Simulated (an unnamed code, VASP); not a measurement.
## VSe2 in two plane-wave programs

Wanted: the spread between two codes on one cell, functional and k mesh. The cell is taken from a series of VASP runs on this material, whose earlier steps may have relaxed, scaled or displaced it; both programs get it as it stands. Other levels of theory on this material are compared in a session of their own.

Method: plane waves, with VASP 6.6.1 beside it; band structure at r2SCAN, in the unnamed code.

## 1. Set-up

The structure is trigonal, space group P-3m1 (No. 164). Conventional cell: a = 3.418 Å, b = 3.418 Å, c = 6.311 Å, α = 90.00°, β = 90.00°, γ = 120.00°. Nearest to V lie 6 Se at 2.50 Å. Nearest to Se lie 3 V at 2.50 Å. Farther neighbours and most contacts between anions are not listed.

## 2. VASP: band structure, r2SCAN

With cell and atoms fixed, the geometry can't cause a difference; cores, projectors, grids and the points listed under the comparison can.

Lines of VASP's logs that name or quote its potential files are left out.

File INCAR:

```
SYSTEM = VSe2
PREC = Accurate
ENCUT = 400
EDIFF = 1E-06
NELM = 100
ISMEAR = 0
SIGMA = 0.05
LREAL = .FALSE.
ALGO = Normal
METAGGA = R2SCAN
LASPH = .TRUE.
NBANDS = 27
ISPIN = 2
MAGMOM = 1.33 -0.149 -0.149
LMAXMIX = 4
LORBIT = 11
LWAVE = .FALSE.
LCHARG = .FALSE.
KPAR = 2
```

File POSCAR:

```
VSe2
1.0
    3.4177643845      0.0000000000      0.0000000000
   -1.7088821922      2.9598707811      0.0000000000
    0.0000000000      0.0000000000      6.3109671920
V Se
1 2
Direct
    0.0000000000      0.0000000000      0.0000000000
    0.3333333333      0.6666666667      0.2425331786
    0.6666666667      0.3333333333      0.7574668214
```

File KPOINTS:

```
Automatic mesh
0
Gamma
8 8 4
0 0 0
```

File KPOINTS_OPT:

```
Line mode
16
Line-mode
Reciprocal
  0.00000000   0.00000000   0.00000000 GAMMA
  0.50000000   0.00000000   0.00000000 M

  0.50000000   0.00000000   0.00000000 M
  0.33333333   0.33333333   0.00000000 K

  0.33333333   0.33333333   0.00000000 K
  0.00000000   0.00000000   0.00000000 GAMMA

  0.00000000   0.00000000   0.00000000 GAMMA
  0.00000000   0.00000000   0.50000000 A

  0.00000000   0.00000000   0.50000000 A
  0.50000000   0.00000000   0.50000000 L

  0.50000000   0.00000000   0.50000000 L
  0.33333333   0.33333333   0.50000000 H

  0.33333333   0.33333333   0.50000000 H
  0.00000000   0.00000000   0.50000000 A

  0.50000000   0.00000000   0.50000000 L
  0.50000000   0.00000000   0.00000000 M

  0.33333333   0.33333333   0.00000000 K
  0.33333333   0.33333333   0.50000000 H
```

The projector-augmented-wave data sets are V_sv and Se (PBE family, release 64).

Command:

```bash
$ mpirun -np 2 vasp_std
```

Numbers of over 12 decimals in the logs are rounded to 6 here.

The log of the run:

```text
[banner, memory and clock lines left out]
running    2 mpi-ranks, on    1 nodes
 distrk:  each k-point on    1 cores,    2 groups
 distr:  one band on    1 cores,    1 groups

 POSCAR found type information on POSCAR V Se
 POSCAR found :  2 types and       3 ions
|                                                                             |
|               ----> ADVICE to this user running VASP <----                  |
|                                                                             |
|     You enforced a specific xc type in the INCAR file but a different       |
|     [... a line on the potential file left out ...]
|     I HOPE YOU KNOW WHAT YOU ARE DOING!                                     |
|                                                                             |

 LDA part: xc-table for (None), standard interpolation
 POSCAR, INCAR and KPOINTS ok, starting setup
 FFT: planning ... GRIDC
 FFT: planning ... GRID_SOFT
 FFT: planning ... GRID
 WAVECAR not read
 entering main loop
       N       E                     dE             d eps       ncg     rms          rms(c)
DAV:   1     0.140464472612E+03    0.14046E+03   -0.10233E+04  3932   0.730E+02
DAV:   2    -0.450736053786E+02   -0.18554E+03   -0.17789E+03  4159   0.235E+02
DAV:   3    -0.535458041424E+02   -0.84722E+01   -0.83969E+01  4592   0.516E+01
DAV:   4    -0.536068936643E+02   -0.61090E-01   -0.61060E-01  4294   0.476E+00
DAV:   5    -0.536072291557E+02   -0.33549E-03   -0.33549E-03  4438   0.388E-01    0.221E+01
DAV:   6    -0.506433957251E+02    0.29638E+01   -0.58666E+01  3985   0.434E+01    0.261E+01
DAV:   7    -0.461298469485E+02    0.45135E+01   -0.86080E+01  4271   0.410E+01    0.906E+00
DAV:   8    -0.452448937344E+02    0.88495E+00   -0.25216E+00  3849   0.710E+00    0.354E+00
DAV:   9    -0.452347136233E+02    0.10180E-01   -0.48748E-01  4247   0.341E+00    0.154E+00
DAV:  10    -0.452812991554E+02   -0.46586E-01   -0.23907E-01  4049   0.195E+00    0.124E+00
DAV:  11    -0.452778543749E+02    0.34448E-02   -0.84875E-02  4085   0.154E+00    0.430E-01
DAV:  12    -0.452794869145E+02   -0.16325E-02   -0.67247E-03  4122   0.410E-01    0.311E-01
DAV:  13    -0.452794450424E+02    0.41872E-04   -0.37466E-03  4265   0.278E-01    0.186E-01
DAV:  14    -0.452795399325E+02   -0.94890E-04   -0.20190E-03  4232   0.248E-01    0.762E-02
DAV:  15    -0.452796640673E+02   -0.12413E-03   -0.32600E-04  3942   0.904E-02    0.419E-02
DAV:  16    -0.452796630881E+02    0.97916E-06   -0.15157E-04  4204   0.594E-02    0.192E-02
DAV:  17    -0.452796617642E+02    0.13239E-05   -0.67500E-06  4274   0.163E-02    0.117E-02
DAV:  18    -0.452796558471E+02    0.59171E-05   -0.19324E-05  3933   0.146E-02    0.756E-03
DAV:  19    -0.452796560746E+02   -0.22748E-06   -0.79479E-06  3255   0.952E-03
   1 F= -.45279656E+02 E0= -.45279117E+02  d E =-.107734E-02  mag=     1.0626
 Start KPOINTS_OPT (optional k-point list driver)
k-point batch [1-35\144]
       N       E                     dE             ncg
DAV:   1    -0.594161833252E+04   -0.27539E+05     4060
DAV:   2    -0.121363338255E+05   -0.61947E+04     4222
DAV:   3    -0.123984322991E+05   -0.26210E+03     4557
DAV:   4    -0.124003363712E+05   -0.19041E+01     4244
DAV:   5    -0.124003482533E+05   -0.11882E-01     4321
DAV:   6    -0.124003484063E+05   -0.15298E-03     4422
DAV:   7    -0.124003484089E+05   -0.25578E-05     3521
DAV:   8    -0.124003484090E+05   -0.14238E-06     2871
[...]
k-point batch [141-144\144]
       N       E                     dE             ncg
DAV:   1     0.225492981096E+05   -0.41635E+04      472
DAV:   2     0.219002066421E+05   -0.64909E+03      483
DAV:   3     0.218707480652E+05   -0.29459E+02      509
DAV:   4     0.218705383209E+05   -0.20974E+00      490
DAV:   5     0.218705370525E+05   -0.12684E-02      483
DAV:   6     0.218705370365E+05   -0.16048E-04      514
DAV:   7     0.218705370362E+05   -0.26636E-06      380
```

Parts of OUTCAR (step 2):

```text
ion  position               nearest neighbor table
   1  0.000  0.000  0.000-   2 2.50   3 2.50   2 2.50   3 2.50   3 2.50   2 2.50
   2  0.333  0.667  0.243-   1 2.50   1 2.50   1 2.50
   3  0.667  0.333  0.757-   1 2.50   1 2.50   1 2.50

  LATTYP: Found a hexagonal cell.
 ALAT       =     3.4177643845
 C/A-ratio  =     1.8465190932

 Subroutine GETGRP returns: Found 12 space group operations
 (whereof 12 operations were pure point group operations)

The static configuration has the point symmetry D_3d.

 Found     35 irreducible k-points:

   k-points           NKPTS =     35   k-points in BZ     NKDIM =     35   number of bands    NBANDS=     27

   dimension x,y,z NGX =    24 NGY =   24 NGZ =   42
   dimension x,y,z NGXF=    48 NGYF=   48 NGZF=   84

   ENCUT  =  400.0 eV  29.40 Ry    5.42 a.u.   5.57  5.57 10.29*2*pi/ulx,y,z

   NELECT =      25.0000    total number of electrons

 k-points in reciprocal lattice and weights: Automatic mesh
   0.00000000  0.00000000  0.00000000       0.004
   0.12500000 -0.00000000  0.00000000       0.023
   0.25000000 -0.00000000  0.00000000       0.023
   0.37500000 -0.00000000  0.00000000       0.023
   0.50000000 -0.00000000  0.00000000       0.012
   0.12500000  0.12500000  0.00000000       0.023
   0.25000000  0.12500000  0.00000000       0.047
   0.37500000  0.12500000  0.00000000       0.047
   0.25000000  0.25000000  0.00000000       0.023
[...]
0.25000000  0.25000000  0.50000000       0.023
   0.37500000  0.25000000  0.50000000       0.023

 average (electrostatic) potential at core
       1 -81.3131       2 -57.9559       3 -57.9559

 E-fermi :   4.5562

 spin component 1
 k-point     1 :       0.0000    0.0000    0.0000
  band No.  band energies     occupation
    ...
      9       1.8191      1.00000
     10       3.6474      1.00000
     11       3.6475      1.00000
     12       3.9689      1.00000
     13       4.0790      1.00000
     14       5.3196      0.00000
     15       5.3196      0.00000
     16       7.7686      0.00000
     17       7.7686      0.00000
     18      11.0489      0.00000
    ...

 k-point     2 :       0.1250   -0.0000    0.0000
  band No.  band energies     occupation
    ...
      9       1.8824      1.00000
     10       3.0271      1.00000
     11       3.3834      1.00000
     12       3.8385      1.00000
     13       4.1865      1.00000
     14       4.9369      0.00000
     15       5.3589      0.00000
     16       7.1413      0.00000
     17       7.6373      0.00000
     18      11.7699      0.00000
    ...

 k-point     3 :       0.2500   -0.0000    0.0000
  band No.  band energies     occupation
    ...
      9       1.2943      1.00000
     10       1.9371      1.00000
     11       3.0625      1.00000
     12       3.4432      1.00000
     13       3.7364      1.00000
     14       4.9021      0.00000
     15       5.1489      0.00000
     16       7.0509      0.00000
     17       7.5546      0.00000
     18      12.0628      0.00000
    ...

 k-point     4 :       0.3750   -0.0000    0.0000
  band No.  band energies     occupation
    ...
      9       0.6011      1.00000
     10       1.7913      1.00000
     11       2.3619      1.00000
     12       3.1361      1.00000
     13       3.5766      1.00000
     14       4.7437      0.00000
     15       5.0193      0.00000
     16       7.2976      0.00000
     17       7.6075      0.00000
     18      11.3159      0.00000
    ...

 k-point     5 :       0.5000   -0.0000    0.0000
  band No.  band energies     occupation
    ...
     10       1.6915      1.00000
     11       1.7211      1.00000
     12       3.2669      1.00000
     13       3.5272      1.00000
     14       4.5334      0.74069
     15       5.0266      0.00000
     16       7.2341      0.00000
     17       7.6395      0.00000
     18      11.2286      0.00000
     19      11.2465      0.00000
    ...

 k-point     6 :       0.1250    0.1250    0.0000
  band No.  band energies     occupation
    ...
      9       1.7234      1.00000
     10       2.1685      1.00000
     11       2.6669      1.00000
     12       3.8212      1.00000
     13       3.8758      1.00000
     14       4.8982      0.00000
     15       5.2484      0.00000
     16       7.0340      0.00000
     17       7.3027      0.00000
     18      12.5215      0.00000
    ...

  Total        0.0181119      0.0181119     -0.0205430      0.0000000      0.0000000      0.0000000
  in kB        0.4545310      0.4545310     -0.5155407      0.0000000      0.0000000      0.0000000
  external PRESSURE =       0.1311738 kB  Pullay stress =       0.0000000 kB

  energy-cutoff  :      400.00
  volume of cell :       63.84
      direct lattice vectors                 reciprocal lattice vectors
     3.417764384  0.000000000  0.000000000     0.292588923  0.168926293  0.000000000
    -1.708882192  2.959870781  0.000000000     0.000000000  0.337852587  0.000000000
     0.000000000  0.000000000  6.310967192     0.000000000  0.000000000  0.158454318

 POSITION                                       TOTAL-FORCE (eV/Angst)
 -----------------------------------------------------------------------------------
      0.00000      0.00000      0.00000         0.000000      0.000000      0.000000
     -0.00000      1.97325      1.53062         0.000000      0.000000     -0.007601
      1.70888      0.98662      4.78035        -0.000000      0.000000      0.007601
 -----------------------------------------------------------------------------------
    total drift:                               -0.000000     -0.000000      0.000000

  FREE ENERGIE OF THE ION-ELECTRON SYSTEM (eV)
  ---------------------------------------------------
  free  energy   TOTEN  =       -45.2796560746 eV

  energy  without entropy=      -45.2785787364  energy(sigma->0) =      -45.27911741

 total charge
# of ion       s       p       d       tot
------------------------------------------
    1        2.233   6.209   2.964  11.405
    2        1.477   2.382   0.044   3.903
    3        1.477   2.382   0.044   3.903
--------------------------------------------------
tot          5.187  10.973   3.051  19.210

 magnetization (x)
# of ion       s       p       d       tot
------------------------------------------
    1        0.023   0.010   1.297   1.329
    2       -0.002  -0.154   0.007  -0.148
    3       -0.002  -0.154   0.007  -0.148
--------------------------------------------------
tot          0.020  -0.298   1.311   1.033

[... 6 further parts left out ...]
```

Spin-orbit coupling is off here; it would split degenerate levels.

(Continued in part 2 of 2.)

[Lines on the potential files, build, host, timing and source positions are cut from VASP's logs without a mark.]

[Logs are printed without paths, hosts, clocks, repeated set-up lines and the standing remarks that a program may print on its own settings, such as how far it seeks lower states.]

[Hosts, paths, dates, database ids (printed as entryN), source tags and the programs' standing remarks are cut or masked in the printed files.]
